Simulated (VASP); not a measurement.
NiI2, 3 atoms in the cell. It takes space group R-3m (No. 166, trigonal). The conventional cell has a = 3.895 Å, b = 3.895 Å, c = 19.630 Å, α = 90.00°, β = 90.00°, γ = 120.00°. Ni (site symmetry -3m) has 6 I at 2.78 Å as nearest neighbours. I (site symmetry 3m) is surrounded by 3 Ni at 2.78 Å. 

- Program: VASP 6.6.1
- Task: single point
- Functional: PBE
- Potentials or basis: VASP PAW PBE potentials, release 64 (Ni, I)
- Cutoff: 520 eV
- k mesh: 6 × 6 × 6
- Occupations: gaussian, width 0.1 eV
- Spin: collinear spin, typed start
- Starting moments: [2.0, 0.0, 0.0] μB
- Dipole correction: no
- Further INCAR settings: ALGO = Fast; EDIFF = 1e-07; NBANDS = 23

Potentials or basis: VASP PAW PBE potentials, release 64 (Ni, I).

The run is started by

```sh
$ cat potpaw_PBE.64/Ni/POTCAR potpaw_PBE.64/I/POTCAR > POTCAR
$ mpirun -np 1 vasp_std > vasp.out
```

Hardware: 1 thread of AMD EPYC 9R45 (Zen 5) (shared host).

Task: How long does it take, and how much memory?

Result: Wall time 6.3 min on 1 thread of AMD EPYC 9R45 (Zen 5), on a shared host, peak memory 0.5 GiB. Counts: scf iterations 18, k points 32.
